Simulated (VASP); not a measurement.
# IrRu (P-6m2) in VASP: notebook

The runs below take IrRu through single point, with r2SCAN.

All numbers are computed with VASP 6.6.1; they aren't measurements. Logs are shortened: lines on timing, memory, paths and dates and some standing lists are left out, and cuts for length are marked.

### Step 1. The crystal as given

The structure is hexagonal, space group P-6m2 (No. 187). The conventional cell has a = 2.725 Å, b = 2.725 Å, c = 4.331 Å, α = 90.00°, β = 90.00°, γ = 120.00°. Ru (site symmetry -6m2) is surrounded by 6 Ir at 2.68 Å and 6 Ru at 2.72 Å. Around Ir (site symmetry -6m2) lie 6 Ru at 2.68 Å and 6 Ir at 2.72 Å.

The cell comes from a database or a generator and needn't be the stable form of this composition.

### Step 2. Single point, r2SCAN

File POSCAR:

```
IrRu
1.0
    2.7249110840      0.0000000000      0.0000000000
   -1.3624555420      2.3598422218      0.0000000000
    0.0000000000      0.0000000000      4.3306976446
Ru Ir
1 1
Direct
    0.6666666667      0.3333333333      0.0000000000
    0.0000000000      0.0000000000      0.5000000000
```

File INCAR.step1:

```
SYSTEM = IrRu
PREC = Accurate
ENCUT = 520
ISMEAR = 0
SIGMA = 0.1
LREAL = .FALSE.
LASPH = .TRUE.
NELM = 100
NBANDS = 18
GGA = PE
ALGO = Normal
EDIFF = 1E-4
LWAVE = .TRUE.
LCHARG = .FALSE.
```

File INCAR.step2:

```
SYSTEM = IrRu
PREC = Accurate
ENCUT = 520
EDIFF = 1E-6
ISMEAR = 0
SIGMA = 0.1
LREAL = .FALSE.
LASPH = .TRUE.
NELM = 100
ALGO = Normal
ISIF = 2
LWAVE = .FALSE.
LCHARG = .FALSE.
METAGGA = R2SCAN
LMIXTAU = .TRUE.
NBANDS = 18
ISTART = 1
```

File KPOINTS:

```
Automatic mesh
0
G
  3 3 1
  0 0 0
```

Potentials or basis: VASP PAW PBE potentials, release 64 (Ru_pv, Ir).

Launch:

```sh
> cat potpaw_PBE.64/Ru_pv/POTCAR potpaw_PBE.64/Ir/POTCAR > POTCAR
> cp INCAR.step1 INCAR
> mpirun -np 1 vasp_std > vasp.out
> cp INCAR.step2 INCAR
> mpirun -np 1 vasp_std > vasp.out
```

OUTCAR:

```text
SYSTEM = IrRu
   PREC = Accurate
   ENCUT = 520
   EDIFF = 1E-6
   ISMEAR = 0
   LREAL = .FALSE.
   LASPH = .TRUE.
   NELM = 100
   ISIF = 2
   METAGGA = R2SCAN
   ISTART = 1

 ion  position               nearest neighbor table
   1  0.667  0.333  0.000-   2 2.68   2 2.68   2 2.68   2 2.68   2 2.68   2 2.68
   2  0.000  0.000  0.500-   1 2.68   1 2.68   1 2.68   1 2.68   1 2.68   1 2.68

  LATTYP: Found a hexagonal cell.
 ALAT       =     2.7249110840
 C/A-ratio  =     1.5892987004

  Lattice vectors:

 A1 = (   2.7249110840,   0.0000000000,   0.0000000000)
 A2 = (  -1.3624555420,   2.3598422218,   0.0000000000)
 A3 = (   0.0000000000,   0.0000000000,   4.3306976446)

Analysis of symmetry for initial positions (statically):
=====================================================================
 Subroutine PRICEL returns:
 Original cell was already a primitive cell.

 Routine SETGRP: Setting up the symmetry group for a
 hexagonal supercell.

 Subroutine GETGRP returns: Found 12 space group operations
 (whereof 12 operations were pure point group operations)
 out of a pool of 24 trial point group operations.

The static configuration has the point symmetry D_3h.

Analysis of symmetry for dynamics (positions and initial velocities):
=====================================================================
 Subroutine PRICEL returns:
 Original cell was already a primitive cell.

 Routine SETGRP: Setting up the symmetry group for a
 hexagonal supercell.

 Subroutine GETGRP returns: Found 12 space group operations
 (whereof 12 operations were pure point group operations)
 out of a pool of 24 trial point group operations.

The dynamic configuration has the point symmetry D_3h.

 Subroutine INISYM returns: Found 12 space group operations
 (whereof 12 operations are pure point group operations),
 and found     1 'primitive' translations

----------------------------------------------------------------------------------------

                                     Primitive cell

  volume of cell :      27.8479

  direct lattice vectors                    reciprocal lattice vectors
     2.724911084  0.000000000  0.000000000     0.366984452  0.211878572  0.000000000
    -1.362455542  2.359842222  0.000000000     0.000000000  0.423757144  0.000000000
     0.000000000  0.000000000  4.330697645     0.000000000  0.000000000  0.230909678

  length of vectors
     2.724911084  2.724911084  4.330697645     0.423757144  0.423757144  0.230909678

  position of ions in fractional coordinates (direct lattice)
     0.666666667  0.333333333  0.000000000
     0.000000000  0.000000000  0.500000000

  ion indices of the primitive-cell ions
   primitive index   ion index
                 1           1
                 2           2

----------------------------------------------------------------------------------------

 KPOINTS: Automatic mesh

Automatic generation of k-mesh.
 Grid dimensions read from file:
 generate k-points for:    3    3    1

 Generating k-lattice:

  Cartesian coordinates                     Fractional coordinates (reciprocal lattice)
     0.122328151  0.070626191  0.000000000     0.333333333  0.000000000  0.000000000
     0.000000000  0.141252381  0.000000000     0.000000000  0.333333333  0.000000000
     0.000000000  0.000000000  0.230909678     0.000000000  0.000000000  1.000000000

  Length of vectors
     0.141252381  0.141252381  0.230909678

  Shift w.r.t. Gamma in fractional coordinates (k-lattice)
     0.000000000  0.000000000  0.000000000

 Subroutine IBZKPT returns following result:
 ===========================================

 Found      3 irreducible k-points:

 Following reciprocal coordinates:
            Coordinates               Weight
  0.000000  0.000000  0.000000      1.000000
  0.333333  0.000000  0.000000      6.000000
  0.333333  0.333333  0.000000      2.000000
   k-points           NKPTS =      3   k-points in BZ     NKDIM =      3   number of bands    NBANDS=     18
   number of dos      NEDOS =    301   number of ions     NIONS =      2
   total plane-waves  NPLWV =  12800
   dimension x,y,z NGX =    20 NGY =   20 NGZ =   32
   dimension x,y,z NGXF=    40 NGYF=   40 NGZF=   64
   ions per type =               1   1
   NGX,Y,Z   is equivalent  to a cutoff of  12.20, 12.20, 12.28 a.u.
   NGXF,Y,Z  is equivalent  to a cutoff of  24.40, 24.40, 24.57 a.u.
 SYSTEM =  IrRu
   PREC   = accura    normal or accurate (medium, high low for compatibility)
   ISTART =      1    job   : 0-new  1-cont  2-samecut
   ICHARG =      0    charge: 1-file 2-atom 10-const
   ISPIN  =      1    spin polarized calculation?
   LNONCOLLINEAR =      F non collinear calculations
   LSORBIT =      F    spin-orbit coupling
   LASPH  =      T    aspherical Exc in radial PAW
   ENCUT  =  520.0 eV  38.22 Ry    6.18 a.u.   5.07  5.07  8.05*2*pi/ulx,y,z
   NELM   =    100;   NELMIN=  2; NELMDL=  0     # of ELM steps
   EDIFF  = 0.1E-05   stopping-criterion for ELM
   LREAL  =      F    real-space projection
   EDIFFG = 0.1E-04   stopping-criterion for IOM
   NSW    =      0    number of steps for IOM
   IBRION =     -1    ionic relax: 0-MD 1-quasi-New 2-CG
   NFREE  =      0    steps in history (QN), initial steepest desc. (CG)
   ISIF   =      2    stress and relaxation
   ISYM   =      2    0-nonsym 1-usesym 2-fastsym
   POTIM  = 0.5000    time-step for ionic-motion
   TEBEG  =    0.0;   TEEND  =   0.0 temperature during run
   PSTRESS=    0.0 pullay stress
   NELECT =      23.0000    total number of electrons
   NUPDOWN=      -1.0000    fix difference up-down
   EMIN   =  10.00;   EMAX   =-10.00  energy-range for DOS
   EFERMI =   0.00;   METHOD = LEGACY
   ISMEAR =     0;   SIGMA  =   0.10  broadening in eV -4-tet -1-fermi 0-gaus
   EFERMI_NEDOS =   21; number of points for ismear=-14 and -15
   IALGO  =     38    algorithm
   IMIX   =      4    mixing-type and parameters
     AMIX     =   0.40;   BMIX     =  1.00
     AMIX_MAG =   1.60;   BMIX_MAG =  1.00
  volume/ion in A,a.u.               =      13.92        93.96
  Fermi-wavevector in a.u.,A,eV,Ry     =   1.535983  2.902587 32.099457  2.359244
  Thomas-Fermi vector in A             =   2.642695
   LORBIT       =      0    0 simple, 1 ext, 2 COOP (PROOUT), +10 PAW based schemes
   METAGGA = R2SCAN    functional components
   LHFCALC =     F    Hartree Fock is set to
   AEXX    =    0.0000 exact exchange contribution
   IVDW    =     0    specifies the selected vdW correction
   LEPSILON=     F    determine dielectric tensor
   LRPA    =     F    only Hartree local field effects (RPA)
 non-spin polarized calculation
 Gauss-broadening in eV      SIGMA  =   0.10
  energy-cutoff  :      520.00
  volume of cell :       27.85
 maximum number of plane-waves:       759
   NGX = 11   NGY = 11   NGZ = 17

 number of electron      23.0000006 magnetization

 Free energy of the ion-electron system (eV)
  ---------------------------------------------------
  ext. energy  EPLUGINS =         0.00000000
  ---------------------------------------------------
  free energy    TOTEN  =       -76.90711392 eV

  energy without entropy =      -76.86916767  energy(sigma->0) =      -76.88814080

 E-fermi :  11.6293     XC(G=0): -15.2839

 val. band max:       11.5601607325   @ k =   0.3333   0.0000   0.0000
 cond. band min:      11.7333502341   @ k =   0.3333   0.0000   0.0000
 fundamental gap:      0.1731895016
 Fermi energy:        11.6293135219

 k-point     1 :       0.0000    0.0000    0.0000
  band No.  band energies     occupation
      1     -33.2060      2.00000
      2     -32.7239      2.00000
      3     -32.7239      2.00000
      4       1.1896      2.00000
      5       4.1521      2.00000
      6       8.1374      2.00000
[... 10 lines left out ...]
     17      20.7424      0.00000
     18      26.8340      0.00000

 k-point     2 :       0.3333    0.0000    0.0000
  band No.  band energies     occupation
      1     -33.2900      2.00000
      2     -33.1347      2.00000
      3     -32.8570      2.00000
      4       4.1149      2.00000
      5       5.0135      2.00000
      6       5.8022      2.00000
[... 10 lines left out ...]
     17      20.5321      0.00000
     18      22.3954      0.00000

 k-point     3 :       0.3333    0.3333    0.0000
  band No.  band energies     occupation
      1     -33.2519      2.00000
      2     -33.2441      2.00000
      3     -33.0985      2.00000
      4       4.9762      2.00000
      5       6.0980      2.00000
      6       6.1291      2.00000
[... 10 lines left out ...]
     17      19.8781      0.00000
     18      25.4889      0.00000

------------------------ aborting loop because EDIFF is reached ----------------------------------------

  FORCE on cell =-STRESS in cart. coord.  units (eV):
  Direction    XX          YY          ZZ          XY          YZ          ZX
  --------------------------------------------------------------------------------------
  -------------------------------------------------------------------------------------
  Total        4.8936295      4.8936295     -2.9929845      0.0000000      0.0000000     -0.0000000
  in kB      281.5454425    281.5454425   -172.1955357      0.0000000      0.0000000     -0.0000000
  external PRESSURE =     130.2984498 kB  Pullay stress =       0.0000000 kB

 VOLUME and BASIS-vectors are now :
 -----------------------------------------------------------------------------
  energy-cutoff  :      520.00
  volume of cell :       27.85
      direct lattice vectors                 reciprocal lattice vectors
     2.724911084  0.000000000  0.000000000     0.366984452  0.211878572  0.000000000
    -1.362455542  2.359842222  0.000000000     0.000000000  0.423757144  0.000000000
     0.000000000  0.000000000  4.330697645     0.000000000  0.000000000  0.230909678

 POSITION                                       TOTAL-FORCE (eV/Angst)
 -----------------------------------------------------------------------------------
      1.36246      0.78661      0.00000        -0.000000     -0.000000      0.000000
      0.00000      0.00000      2.16535         0.000000      0.000000      0.000000
 -----------------------------------------------------------------------------------
    total drift:                                0.000000     -0.000000      0.000000

  FREE ENERGIE OF THE ION-ELECTRON SYSTEM (eV)
  ---------------------------------------------------
  free  energy   TOTEN  =       -76.9071139223 eV

  energy  without entropy=      -76.8691676680  energy(sigma->0) =      -76.88814080
```

Wall time 14 s (1 thread of Intel Xeon Platinum 8559C (Emerald Rapids), shared host); peak memory 0.13 GiB.

Results:

```yaml
Free_energy: -76.9071 eV
Pressure: 13.0 GPa
Band_gap_on_the_k_mesh: none (metal or under the smearing width)
```

Stress tensor (GPa, compression positive):
```
 28.15   0.00   0.00
  0.00  28.15   0.00
  0.00   0.00 -17.22
```

Caveat: the k mesh is coarse (spacing up to 1.45 Å⁻¹), so the values aren't converged; the PAW data sets were made with another functional, which shifts forces and pressure a little. Spin-orbit coupling is left out, which matters for the levels of Ir.

### Step 3. Single point, r2SCAN

POSCAR is that of step 2.

File INCAR.step1:

```
SYSTEM = IrRu
PREC     = Accurate       ! precision mode
ENCUT    = 520            ! plane-wave cutoff, eV
ISMEAR   = 0              ! smearing method
SIGMA    = 0.1            ! smearing width, eV
LREAL    = .False.        ! projectors in reciprocal space
LASPH    = .True.         ! aspherical terms in the spheres
NELM     = 80             ! most SCF steps
NBANDS   = 18             ! bands
GGA      = PE             ! functional
ALGO     = Normal         ! electronic algorithm
EDIFF    = 1E-4           ! SCF threshold, eV
LWAVE    = .True.         ! write WAVECAR
LCHARG   = .False.        ! write CHGCAR
```

File INCAR.step2:

```
SYSTEM = IrRu
PREC     = Accurate       ! precision mode
ENCUT    = 520            ! plane-wave cutoff, eV
EDIFF    = 1E-6           ! SCF threshold, eV
ISMEAR   = 0              ! smearing method
SIGMA    = 0.1            ! smearing width, eV
LREAL    = .False.        ! projectors in reciprocal space
LASPH    = .True.         ! aspherical terms in the spheres
NELM     = 80             ! most SCF steps
ALGO     = Normal         ! electronic algorithm
ISIF     = 2              ! what is computed and relaxed
LWAVE    = .False.        ! write WAVECAR
LCHARG   = .False.        ! write CHGCAR
METAGGA  = R2SCAN         ! meta-GGA
LMIXTAU  = .True.       
NBANDS   = 18             ! bands
ISTART   = 1
```

File KPOINTS:

```
regular mesh
0
Gamma
  3 3 2
  0 0 0
```

Potentials or basis: VASP PAW PBE potentials, release 64 (Ru_pv, Ir).

Launch:

```sh
> cat potpaw_PBE.64/Ru_pv/POTCAR potpaw_PBE.64/Ir/POTCAR > POTCAR
> cp INCAR.step1 INCAR
> mpirun -np 1 vasp_std > vasp.out
> cp INCAR.step2 INCAR
> mpirun -np 1 vasp_std > vasp.out
```

Run time: 16 s. Hardware: 1 thread of Intel Xeon Platinum 8559C (Emerald Rapids), shared host; peak memory 0.14 GiB.

Results (log left out):

```yaml
Free_energy: -76.6782 eV
Pressure: 12.3 GPa
Band_gap_on_the_k_mesh: none (metal or under the smearing width)
```

Stress tensor (GPa, compression positive):
```
 27.70   0.00   0.00
  0.00  27.70   0.00
  0.00   0.00 -18.53
```

Levels at points of the mesh, in eV from the Fermi level:
```csv
k point,band 7,band 8,band 9,band 10,band 11,band 12,band 13,band 14,band 15,band 16
"(0.00, 0.00, 0.00)",-3.58,-3.35,-2.60,-2.60,-2.22,-2.22,0.18,0.60,0.60,7.91
"(0.00, 0.00, 0.50)",-3.87,-3.87,-3.54,-3.42,-3.42,-0.21,-0.21,-0.01,-0.01,7.91
```

Caveat: the k mesh is coarse (spacing up to 0.89 Å⁻¹), so the values aren't converged; the PAW data sets were made with another functional, which shifts forces and pressure a little.

[end of part 1 of 2]
